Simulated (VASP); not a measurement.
Write the native input for VASP 6.6.1 that does the following.

```yaml
Task: single point
Functional: PBEsol
Potentials_or_basis: VASP PAW PBE potentials, release 64 (Y_sv, Se)
Cutoff: 500 eV
k_mesh: 14 × 14 × 14
Occupations: gaussian, width 0.15 eV
Spin: no spin polarisation
Dipole_correction: no
Further_INCAR_settings: ALGO = Normal; EDIFF = 1e-06; NBANDS = 16
```

The structure of YSe lies in POSCAR:

```
YSe
1.0
    0.0000000000      2.8318750000      2.8318750000
    2.8750000000     -0.0431250000      2.8750000000
    2.8750000000      2.8750000000     -0.0431250000
Y Se
1 1
Direct
    0.0000000000      0.0000000000      0.0000000000
    0.5000000000      0.5000000000      0.5000000000
```

This cell differs from its parent crystal: strain -0.0300 x Voigt [0, 0, 0, 1, 0, 0].

One way to write it, as run:

INCAR

```
SYSTEM = YSe
PREC     = Accurate       ! precision mode
ENCUT    = 500            ! plane-wave cutoff, eV
EDIFF    = 1E-6           ! SCF threshold, eV
ISMEAR   = 0              ! smearing method
SIGMA    = 0.15           ! smearing width, eV
LREAL    = .False.        ! projectors in reciprocal space
LASPH    = .True.         ! aspherical terms in the spheres
NELM     = 120            ! most SCF steps
ALGO     = Normal         ! electronic algorithm
ISIF     = 2              ! what is computed and relaxed
LWAVE    = .False.        ! write WAVECAR
LCHARG   = .False.        ! write CHGCAR
GGA      = PS             ! functional
NBANDS   = 16             ! bands
GGA_COMPAT= .False.
```

KPOINTS

```
regular mesh
0
Gamma
  14 14 14
  0 0 0
```

Potentials or basis: VASP PAW PBE potentials, release 64 (Y_sv, Se).

Run with:

```console
$ cat potpaw_PBE.64/Y_sv/POTCAR potpaw_PBE.64/Se/POTCAR > POTCAR
$ mpirun -np 1 vasp_std > vasp.out
```

Results of the run:

```
Pressure               : -2.5 GPa
Band gap on the k mesh : zero (an odd number of electrons rules out a gap without spin polarisation)
```

Caveat: the cell differs from its parent crystal (strain -0.0300 x Voigt [0, 0, 0, 1, 0, 0]); the PAW data sets were made with another functional, which shifts forces and pressure a little; an odd number of electrons without spin polarisation forces a metal; a magnetic or distorted state may lie lower.

Wall time 5 min on 1 thread of Intel(R) Xeon(R) Platinum 8488C (Sapphire Rapids), with other jobs on the host, peak memory 0.47 GiB.
